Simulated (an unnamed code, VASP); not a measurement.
# As2S3 (Orpiment): VASP beside the unnamed code, part 2 of 2

One calculation is typed for both programs; each brings its own data sets. How far apart do they land? The cell is taken from a series of runs on this material, whose earlier steps may have relaxed, scaled, displaced or heated it; both programs get it as it stands.

VASP 6.6.1 and the unnamed code.

So far: The starting structure; VASP: zone-centre phonons, LDA.

## Step 2: VASP: zone-centre phonons, LDA (continued)

Level of this step: LDA; plane waves and PAW (As, S) (VASP).

From OUTCAR (step 2):

```text
ion  position               nearest neighbor table
   1  0.375  0.187  0.260-  13 2.28   9 2.28  17 2.32
   2  0.625  0.687  0.240-  14 2.28  10 2.28  18 2.32
   3  0.625  0.813  0.740-  15 2.28  11 2.28  19 2.32
   4  0.375  0.313  0.760-  16 2.28  12 2.28  20 2.32
   5  0.103  0.326  0.486-   9 2.25  13 2.32  20 2.32
   6  0.897  0.826  0.014-  10 2.25  14 2.32  19 2.32
   7  0.897  0.674  0.514-  11 2.25  15 2.32  18 2.32
   8  0.103  0.174  0.986-  12 2.25  16 2.32  17 2.32
   9  0.895  0.112  0.398-   5 2.25   1 2.28
  10  0.105  0.612  0.102-   6 2.25   2 2.28
  11  0.105  0.888  0.602-   7 2.25   3 2.28
  12  0.895  0.388  0.898-   8 2.25   4 2.28
  13  0.339  0.409  0.344-   1 2.28   5 2.32
  14  0.661  0.909  0.156-   2 2.28   6 2.32
  15  0.661  0.591  0.656-   3 2.28   7 2.32
  16  0.339  0.091  0.844-   4 2.28   8 2.32
  17  0.577  0.297  0.119-   8 2.32   1 2.32
  18  0.423  0.797  0.381-   7 2.32   2 2.32
  19  0.423  0.703  0.881-   6 2.32   3 2.32
  20  0.577  0.203  0.619-   5 2.32   4 2.32

  LATTYP: Found a simple monoclinic cell.
 ALAT       =     3.8950892962
 B/A-ratio  =     2.3431953854
 C/A-ratio  =     2.9446564507
 COS(beta)  =    -0.0085606770

 Subroutine GETGRP returns: Found  4 space group operations
 (whereof  2 operations were pure point group operations)

The static configuration has the point symmetry S_2 .
 The point group associated with its full space group is C_2h.

 Found     12 irreducible k-points:

   k-points           NKPTS =     12   k-points in BZ     NKDIM =     12   number of bands    NBANDS=     76

   dimension x,y,z NGX =    28 NGY =   70 NGZ =   90
   dimension x,y,z NGXF=    56 NGYF=  140 NGZF=  180

   ENCUT  =  500.0 eV  36.75 Ry    6.06 a.u.   7.10 16.64 22.03*2*pi/ulx,y,z

   NELECT =     112.0000    total number of electrons

 k-points in reciprocal lattice and weights: Automatic mesh
   0.00000000  0.00000000  0.00000000       0.062
   0.25000000  0.00000000 -0.00000000       0.125
   0.50000000  0.00000000 -0.00000000       0.062
   0.00000000  0.50000000  0.00000000       0.062
   0.25000000  0.50000000 -0.00000000       0.125
   0.50000000  0.50000000 -0.00000000       0.062
   0.00000000  0.00000000  0.50000000       0.062
   0.25000000  0.00000000  0.50000000       0.125
   0.50000000  0.00000000  0.50000000       0.062
   0.00000000  0.50000000  0.50000000       0.062
   0.25000000  0.50000000  0.50000000       0.125
   0.50000000  0.50000000  0.50000000       0.062

 average (electrostatic) potential at core
       1 -53.9349       2 -53.9349       3 -53.9349       4 -53.9349       5 -53.9889
       6 -53.9889       7 -53.9889       8 -53.9889       9 -87.3109      10 -87.3109
      11 -87.3109      12 -87.3109      13 -87.4010      14 -87.4010      15 -87.4010
      16 -87.4010      17 -87.2062      18 -87.2062      19 -87.2062      20 -87.2062

  Total        1.0984688      1.2551786      0.9220537      0.0000000      0.0000000     -0.0067807
  in kB        4.3163716      4.9321542      3.6231582      0.0000000      0.0000000     -0.0266445
  external PRESSURE =       4.2905613 kB  Pullay stress =       0.0000000 kB

  energy-cutoff  :      500.00
  volume of cell :      407.74
      direct lattice vectors                 reciprocal lattice vectors
     3.895086458  0.000000000 -0.004701770     0.256835930  0.000000000  0.084681576
[...]
X         Y         Z           dx          dy          dz
      0.476467  1.708153  2.986551     0.019608    0.158702    0.010482
      1.527092  6.271630  2.745674     0.019608   -0.158702    0.010482
     -0.364434  7.418802  8.482601    -0.019608   -0.158702   -0.010482
     -1.415060  2.855325  8.723479    -0.019608    0.158702   -0.010482
     -1.439137  2.976704  5.580264    -0.020602    0.229529    0.045531
      3.442696  7.540182  0.151962    -0.020602   -0.229529    0.045531
      1.551170  6.150251  5.888889     0.020602   -0.229529   -0.045531
     -3.330663  1.586773 11.317191     0.020602    0.229529   -0.045531
      1.979318  1.026454  4.565291    -0.005324   -0.310395   -0.094523
      0.024242  5.589932  1.166934    -0.005324    0.310395   -0.094523
     -1.867285  8.100501  6.903861     0.005324    0.310395    0.094523
      0.087791  3.537023 10.302219     0.005324   -0.310395    0.094523
      0.019371  3.729409  3.944078     0.003407   -0.178510   -0.067062
      1.984188  8.292886  1.788148     0.003407    0.178510   -0.067062
      0.092662  5.397546  7.525075    -0.003407    0.178510    0.067062
     -1.872155  0.834069  9.681005    -0.003407   -0.178510    0.067062
      1.797603  2.710884  1.362372    -0.098671   -0.133075   -0.003295
      0.205956  7.274362  4.369854    -0.098671    0.133075   -0.003295
     -1.685570  6.416071 10.106781     0.098671    0.133075    0.003295
     -0.093924  1.852593  7.099299     0.098671   -0.133075    0.003295

   2 f  =   11.270811 THz    70.816591 2PiTHz  375.953772 cm-1    46.612306 meV
             X         Y         Z           dx          dy          dz
      0.476467  1.708153  2.986551    -0.013362   -0.076429    0.008801
      1.527092  6.271630  2.745674    -0.013362    0.076429    0.008801
     -0.364434  7.418802  8.482601    -0.013362   -0.076429    0.008801
     -1.415060  2.855325  8.723479    -0.013362    0.076429    0.008801
     -1.439137  2.976704  5.580264    -0.017627   -0.233571   -0.084411
      3.442696  7.540182  0.151962    -0.017627    0.233571   -0.084411
      1.551170  6.150251  5.888889    -0.017627   -0.233571   -0.084411
     -3.330663  1.586773 11.317191    -0.017627    0.233571   -0.084411
      1.979318  1.026454  4.565291     0.037949    0.389350    0.139068
      0.024242  5.589932  1.166934     0.037949   -0.389350    0.139068
     -1.867285  8.100501  6.903861     0.037949    0.389350    0.139068
      0.087791  3.537023 10.302219     0.037949   -0.389350    0.139068
      0.019371  3.729409  3.944078    -0.005922    0.033314    0.051044
      1.984188  8.292886  1.788148    -0.005922   -0.033314    0.051044
      0.092662  5.397546  7.525075    -0.005922    0.033314    0.051044
     -1.872155  0.834069  9.681005    -0.005922   -0.033314    0.051044
      1.797603  2.710884  1.362372     0.015370   -0.001891   -0.074484
      0.205956  7.274362  4.369854     0.015370    0.001891   -0.074484
     -1.685570  6.416071 10.106781     0.015370   -0.001891   -0.074484
     -0.093924  1.852593  7.099299     0.015370    0.001891   -0.074484

   3 f  =   11.253554 THz    70.708162 2PiTHz  375.378139 cm-1    46.540937 meV
             X         Y         Z           dx          dy          dz
      0.476467  1.708153  2.986551     0.027985    0.091972   -0.020292
      1.527092  6.271630  2.745674    -0.027985    0.091972    0.020292
     -0.364434  7.418802  8.482601     0.027985    0.091972   -0.020292
     -1.415060  2.855325  8.723479    -0.027985    0.091972    0.020292
     -1.439137  2.976704  5.580264    -0.007516    0.217842    0.116643
      3.442696  7.540182  0.151962     0.007516    0.217842   -0.116643
      1.551170  6.150251  5.888889    -0.007516    0.217842    0.116643
     -3.330663  1.586773 11.317191     0.007516    0.217842   -0.116643
      1.979318  1.026454  4.565291    -0.028063   -0.376043   -0.131369
      0.024242  5.589932  1.166934     0.028063   -0.376043    0.131369
     -1.867285  8.100501  6.903861    -0.028063   -0.376043   -0.131369
      0.087791  3.537023 10.302219     0.028063   -0.376043    0.131369
      0.019371  3.729409  3.944078     0.028689   -0.025466   -0.087579
      1.984188  8.292886  1.788148    -0.028689   -0.025466    0.087579
      0.092662  5.397546  7.525075     0.028689   -0.025466   -0.087579
     -1.872155  0.834069  9.681005    -0.028689   -0.025466    0.087579
      1.797603  2.710884  1.362372    -0.066059   -0.072056    0.032832
      0.205956  7.274362  4.369854     0.066059   -0.072056   -0.032832
     -1.685570  6.416071 10.106781    -0.066059   -0.072056    0.032832
     -0.093924  1.852593  7.099299     0.066059   -0.072056   -0.032832

   4 f  =   11.249775 THz    70.684420 2PiTHz  375.252098 cm-1    46.525310 meV
             X         Y         Z           dx          dy          dz
      0.476467  1.708153  2.986551    -0.000336    0.076880    0.000500
      1.527092  6.271630  2.745674     0.000336    0.076880   -0.000500
     -0.364434  7.418802  8.482601     0.000336   -0.076880   -0.000500
     -1.415060  2.855325  8.723479    -0.000336   -0.076880    0.000500
     -1.439137  2.976704  5.580264    -0.008041    0.244098    0.082926
      3.442696  7.540182  0.151962     0.008041    0.244098   -0.082926
      1.551170  6.150251  5.888889     0.008041   -0.244098   -0.082926
     -3.330663  1.586773 11.317191    -0.008041   -0.244098    0.082926
      1.979318  1.026454  4.565291    -0.031347   -0.373909   -0.131867
      0.024242  5.589932  1.166934     0.031347   -0.373909    0.131867
     -1.867285  8.100501  6.903861     0.031347    0.373909    0.131867
      0.087791  3.537023 10.302219    -0.031347    0.373909   -0.131867
      0.019371  3.729409  3.944078     0.031722   -0.050422   -0.084409
      1.984188  8.292886  1.788148    -0.031722   -0.050422    0.084409
      0.092662  5.397546  7.525075    -0.031722    0.050422    0.084409
     -1.872155  0.834069  9.681005     0.031722    0.050422   -0.084409
      1.797603  2.710884  1.362372     0.015873    0.050696    0.076740
      0.205956  7.274362  4.369854    -0.015873    0.050696   -0.076740
     -1.685570  6.416071 10.106781    -0.015873   -0.050696   -0.076740
     -0.093924  1.852593  7.099299     0.015873   -0.050696    0.076740

   5 f  =   10.726484 THz    67.396489 2PiTHz  357.797008 cm-1    44.361155 meV
             X         Y         Z           dx          dy          dz
      0.476467  1.708153  2.986551     0.017268    0.157745    0.048551
      1.527092  6.271630  2.745674     0.017268   -0.157745    0.048551
     -0.364434  7.418802  8.482601    -0.017268   -0.157745   -0.048551
     -1.415060  2.855325  8.723479    -0.017268    0.157745   -0.048551
     -1.439137  2.976704  5.580264    -0.024262   -0.057080   -0.125859
      3.442696  7.540182  0.151962    -0.024262    0.057080   -0.125859
      1.551170  6.150251  5.888889     0.024262    0.057080    0.125859
     -3.330663  1.586773 11.317191     0.024262   -0.057080    0.125859
      1.979318  1.026454  4.565291     0.014538    0.266016    0.043474
      0.024242  5.589932  1.166934     0.014538   -0.266016    0.043474
     -1.867285  8.100501  6.903861    -0.014538   -0.266016   -0.043474
      0.087791  3.537023 10.302219    -0.014538    0.266016   -0.043474
      0.019371  3.729409  3.944078    -0.027607   -0.341011   -0.000223
      1.984188  8.292886  1.788148    -0.027607    0.341011   -0.000223
      0.092662  5.397546  7.525075     0.027607    0.341011    0.000223
     -1.872155  0.834069  9.681005     0.027607   -0.341011    0.000223
      1.797603  2.710884  1.362372    -0.080076   -0.078576   -0.016459
      0.205956  7.274362  4.369854    -0.080076    0.078576   -0.016459
     -1.685570  6.416071 10.106781     0.080076    0.078576    0.016459
     -0.093924  1.852593  7.099299     0.080076   -0.078576    0.016459

   6 f  =   10.623810 THz    66.751367 2PiTHz  354.372159 cm-1    43.936528 meV
    [... 1261 further lines ...]
     -1.685570  6.416071 10.106781    -0.033826    0.001064    0.177163
     -0.093924  1.852593  7.099299    -0.033826   -0.001064    0.177163

 ELASTIC MODULI CONTR FROM IONIC RELAXATION (kBar)
 Direction    XX          YY          ZZ          XY          YZ          ZX
 --------------------------------------------------------------------------------
 XX        -653.8541   -309.1263   -416.8033     -0.0000     -0.0000    -11.5052
 YY        -309.1263  -1173.2123   -253.8989     -0.0000      0.0000    -13.1974
 ZZ        -416.8033   -253.8989   -331.8716     -0.0000      0.0000      9.1036
 XY          -0.0000     -0.0000     -0.0000   -409.0641     -4.4689     -0.0000
 YZ          -0.0000      0.0000     -0.0000     -4.4689   -409.9392     -0.0000
 ZX         -11.5052    -13.1974      9.1036     -0.0000     -0.0000   -396.1275
 --------------------------------------------------------------------------------
```

## Step 3: unnamed code: zone-centre phonons, LDA

The unnamed code runs on its default PAW (the set named soft_2) files.

The same cell, functional (in two slightly different forms) and mesh now go to the unnamed code.

input.yaml reads:

```yaml
crystal:
  lattice:
    - [3.8950864584, 0.0, -0.0047017701]
    - [0.0, 9.1269552644, 0.0]
    - [-3.7830535437, 0.0, 11.4738544256]
  atoms:
    - { symbol: As, position: [0.3752797853, 0.1871547308, 0.260445683] }
    - { symbol: As, position: [0.6247202147, 0.6871547308, 0.239554317] }
    - { symbol: As, position: [0.6247202147, 0.8128452692, 0.739554317] }
    - { symbol: As, position: [0.3752797853, 0.3128452692, 0.760445683] }
    - { symbol: As, position: [0.1029235412, 0.3261442824, 0.4863882272] }
    - { symbol: As, position: [0.8970764588, 0.8261442824, 0.0136117728] }
    - { symbol: As, position: [0.8970764588, 0.6738557176, 0.5136117728] }
    - { symbol: As, position: [0.1029235412, 0.1738557176, 0.9863882272] }
    - { symbol: S, position: [0.8949559345, 0.1124640531, 0.3982532065] }
    - { symbol: S, position: [0.1050440655, 0.6124640531, 0.1017467935] }
    - { symbol: S, position: [0.1050440655, 0.8875359469, 0.6017467935] }
    - { symbol: S, position: [0.8949559345, 0.3875359469, 0.8982532065] }
    - { symbol: S, position: [0.3389659865, 0.4086147761, 0.3438836948] }
    - { symbol: S, position: [0.6610340135, 0.9086147761, 0.1561163052] }
    - { symbol: S, position: [0.6610340135, 0.5913852239, 0.6561163052] }
    - { symbol: S, position: [0.3389659865, 0.0913852239, 0.8438836948] }
    - { symbol: S, position: [0.5770568949, 0.297019581, 0.1189735367] }
    - { symbol: S, position: [0.4229431051, 0.797019581, 0.3810264633] }
    - { symbol: S, position: [0.4229431051, 0.702980419, 0.8810264633] }
    - { symbol: S, position: [0.5770568949, 0.202980419, 0.6189735367] }
kpoints:
  mp_grid: { grid: [4, 2, 2] }
hamiltonian:
  xc: lda
scf:
  occupations: { method: fixed }
output:
  eigenvalues: true
basis:
  ecutwfc: 260.0
phonons:
  method: dfpt
```

Started as:

```console
> dft run input.yaml --threads 16 --pin off --max-ram 61440MiB --backend cuda --events-out ev --progress --plain --runs-dir out --max-vram 78GiB
```

The log of the run:

```text
Warning: basis.ecutwfc = 260 eV is below the records' recommended 420 eV, and the density's cutoff is lower with it unless basis.ecutrho_ratio is high enough to keep the records' density cutoff: compare with a run at a higher cutoff
Engine: dft, aarch64-unknown-linux-gnu
Pseudopotentials: kind: paw
Pseudopotential: As, paw, valence charge 15, recommended cutoff 420 eV (normal), As.paw
Pseudopotential: S, paw, valence charge 6, recommended cutoff 420 eV (normal), S.paw
Functional definition: SPW92
  exchange = slater_x
  correlation = pw_c
device memory: the entry about to start is reckoned to put 16.4 GiB on a device that reports 116.1 GiB free (of which the cap on the GPU budget leaves the run 78.0 GiB)
GPU FFT provider: cuFFT
GPU libraries: cuBLAS 13.8.1, cuFFT 12.4.0, cuSOLVER 12.3.2
GPU matrix products: emulated (plane waves: as basis.precision tells), large ones in fixed point in workspaces of 1.00 GiB
[...]
Basis set: ecut = 260 eV, 3847 PW (Γ), exchange–correlation on 48×96×128 points (8 copies of the dense FFT grid, shifted against one another)
[...]
k-points: 12 of 16 (irreducible under 1 space group operation, time reversal used)
[...]
SCF 1 converged in 11 iterations: F = -48621.870243 eV  dr2 = 2.35e-11
[...]
SCF converged after 11 iterations
[...]
k-point 2: bands = ["-29.5586", "-29.5586", "-29.5532", "-29.5532", "-29.5522", "-29.5522", "-29.5493", "-29.5493", "-29.5049", "-29.5049", "-29.5008", "-29.5008", "-29.4980", "-29.4980", "-29.4945", "-29.4945", "-29.4915", "-29.4915", "-29.4906", "-29.4906", "-29.4859", "-29.4859", "-29.4819", "-29.4819", "-29.4706", "-29.4706", "-29.4608", "-29.4608", "-29.4407", "-29.4407", "-29.4372", "-29.4372", "-29.4333", "-29.4333", "-29.4291", "-29.4291", "-29.4101", "-29.4101", "-29.4084", "-29.4084", "-8.2703", "-8.2703", "-7.7355", "-7.7355", "-6.8028", "-6.8028", "-5.1948", "-5.1948", "-5.1605",
  k-point 11: bands = ["-29.5582", "-29.5582", "-29.5560", "-29.5560", "-29.5545", "-29.5545", "-29.5525", "-29.5525", "-29.5036", "-29.5036", "-29.4979", "-29.4979", "-29.4961", "-29.4961", "-29.4961", "-29.4961", "-29.4942", "-29.4942", "-29.4929", "-29.4929", "-29.4857", "-29.4857", "-29.4856", "-29.4856", "-29.4672", "-29.4672", "-29.4644", "-29.4644", "-29.4442", "-29.4442", "-29.4427", "-29.4427", "-29.4337", "-29.4337", "-29.4325", "-29.4325", "-29.4121", "-29.4121", "-29.4081", "-29.4081", "-7.0711", "-7.0711", "-6.8726", "-6.8726", "-6.4072", "-6.4072", "-6.3457", "-6.3457", "-5.0947"
--- Phonons (Γ-DFPT): 15 representative perturbations + reference (Σ response iterations 75) ---
  ASR residual: 3.104e-5 → 0.000e0 eV/Å²; symmetrization residual: 2.217e-10 eV/Å²
  ASR residual per site (eV/Å²): 1.62e-5 1.62e-5 1.62e-5 1.62e-5 1.92e-5 1.92e-5 1.92e-5 1.92e-5 3.10e-5 3.10e-5 3.10e-5 3.10e-5 1.20e-5 1.20e-5 1.20e-5 1.20e-5 3.50e-6 3.50e-6 3.50e-6 3.50e-6
  Γ frequencies (cm⁻¹): 0.00 0.00 0.00 33.23 40.74 52.24 63.58 64.68 65.25 76.72 78.47 79.44 90.29 96.81 100.02 104.09 129.69 130.97 132.11 133.60 147.77 148.23 148.41 148.87 159.05 159.32 160.70 162.38 164.18 171.50 173.37 177.52 190.58 190.99 193.34 195.23 254.49 258.38 277.90 282.86 284.57 287.21 291.08 295.96 311.42 315.51 318.92 324.31 331.48 336.55 342.11 344.99 346.10 346.81 352.77 355.60 374.65 375.29 375.91 382.90
  non-analytic LO–TO correction: not included (Born effective charges unavailable; polar crystals: no LO–TO splitting at Γ)
```

Elapsed: 5.3 s, on 1 × NVIDIA GB200 (shared by up to 2 runs) with 16 threads of Arm Neoverse V2, shared host; peak memory 2.9 GiB.

## Step 4: Comparison

Known differences besides the potentials themselves: fixed occupations in the unnamed code, narrow Gaussian smearing in VASP; the data sets hold 192 valence electrons in the unnamed code (on its default PAW (the set named soft_2) files) and 112 in VASP; the cutoff is 260 eV in the unnamed code and 500 eV in VASP; VASP's log shows a relativistic correction to its local exchange, the unnamed code's none; the unnamed code's log warns that its cutoff lies below the recommended one. Total energies have different zeros and are not compared.

Both answers:

```tsv
quantity	unnamed code	VASP	difference
optical mode 1 (cm⁻¹)	33.2	33.9	-0.7
optical mode 2 (cm⁻¹)	40.7	40.7	0.0
optical mode 3 (cm⁻¹)	52.2	51.4	+1.56 %
optical mode 4 (cm⁻¹)	63.6	65.3	-2.65 %
optical mode 5 (cm⁻¹)	64.7	65.5	-1.24 %
optical mode 6 (cm⁻¹)	65.2	66.7	-2.22 %
optical mode 7 (cm⁻¹)	76.7	77.4	-0.87 %
optical mode 8 (cm⁻¹)	78.5	79.2	-0.88 %
optical mode 9 (cm⁻¹)	79.4	79.3	+0.13 %
optical mode 10 (cm⁻¹)	90.3	90.1	+0.16 %
optical mode 11 (cm⁻¹)	96.8	96.5	+0.33 %
optical mode 12 (cm⁻¹)	100.0	98.9	+1.13 %
optical mode 13 (cm⁻¹)	104.1	104.2	-0.13 %
optical mode 14 (cm⁻¹)	129.7	129.9	-0.18 %
optical mode 15 (cm⁻¹)	131.0	130.9	+0.06 %
optical mode 16 (cm⁻¹)	132.1	133.4	-0.95 %
optical mode 17 (cm⁻¹)	133.6	133.7	-0.04 %
optical mode 18 (cm⁻¹)	147.8	147.3	+0.30 %
optical mode 19 (cm⁻¹)	148.2	147.6	+0.42 %
optical mode 20 (cm⁻¹)	148.4	147.8	+0.42 %
optical mode 21 (cm⁻¹)	148.9	148.2	+0.46 %
optical mode 22 (cm⁻¹)	159.1	159.7	-0.39 %
optical mode 23 (cm⁻¹)	159.3	160.3	-0.61 %
optical mode 24 (cm⁻¹)	160.7	160.7	+0.03 %
optical mode 25 (cm⁻¹)	162.4	162.6	-0.12 %
optical mode 26 (cm⁻¹)	164.2	164.6	-0.28 %
```

Modes are paired by rising frequency, not by their patterns, so a pair may set unlike modes beside each other; they are those without the splitting of longitudinal modes.

## Step 5: Summary of results

| Property | Result |
| --- | --- |
| r.m.s. difference of the optical zone-centre modes, each program's sorted by frequency (zone-centre phonons, LDA) | 1.6 cm⁻¹ |
| difference in optical mode 4 (zone-centre phonons, LDA) | -2.7 % |

**Reading.** The r.m.s. difference of the optical zone-centre modes, each program's sorted by frequency is 1.6 cm⁻¹ (zone-centre phonons, LDA). The data sets hold unlike numbers of valence electrons (192 in the unnamed code and 112 in VASP), so part of the differences may come from the potentials. Among the rows given in per cent, the largest difference of the zone-centre phonons, LDA pair is in optical mode 4, -2.7 %. How closely two codes agree says nothing of how well the functional describes the real material.

[Lines on the potential files, build, host, timing and source positions are cut from VASP's logs without a mark.]

[Logs are printed without paths, hosts, clocks, repeated set-up lines and the standing remarks that a program may print on its own settings, such as how far it seeks lower states.]

[Hosts, paths, dates, database ids (printed as entryN), source tags and the programs' standing remarks are cut or masked in the printed files.]

[VASP runs that did not converge can be left out without a line of their own.]
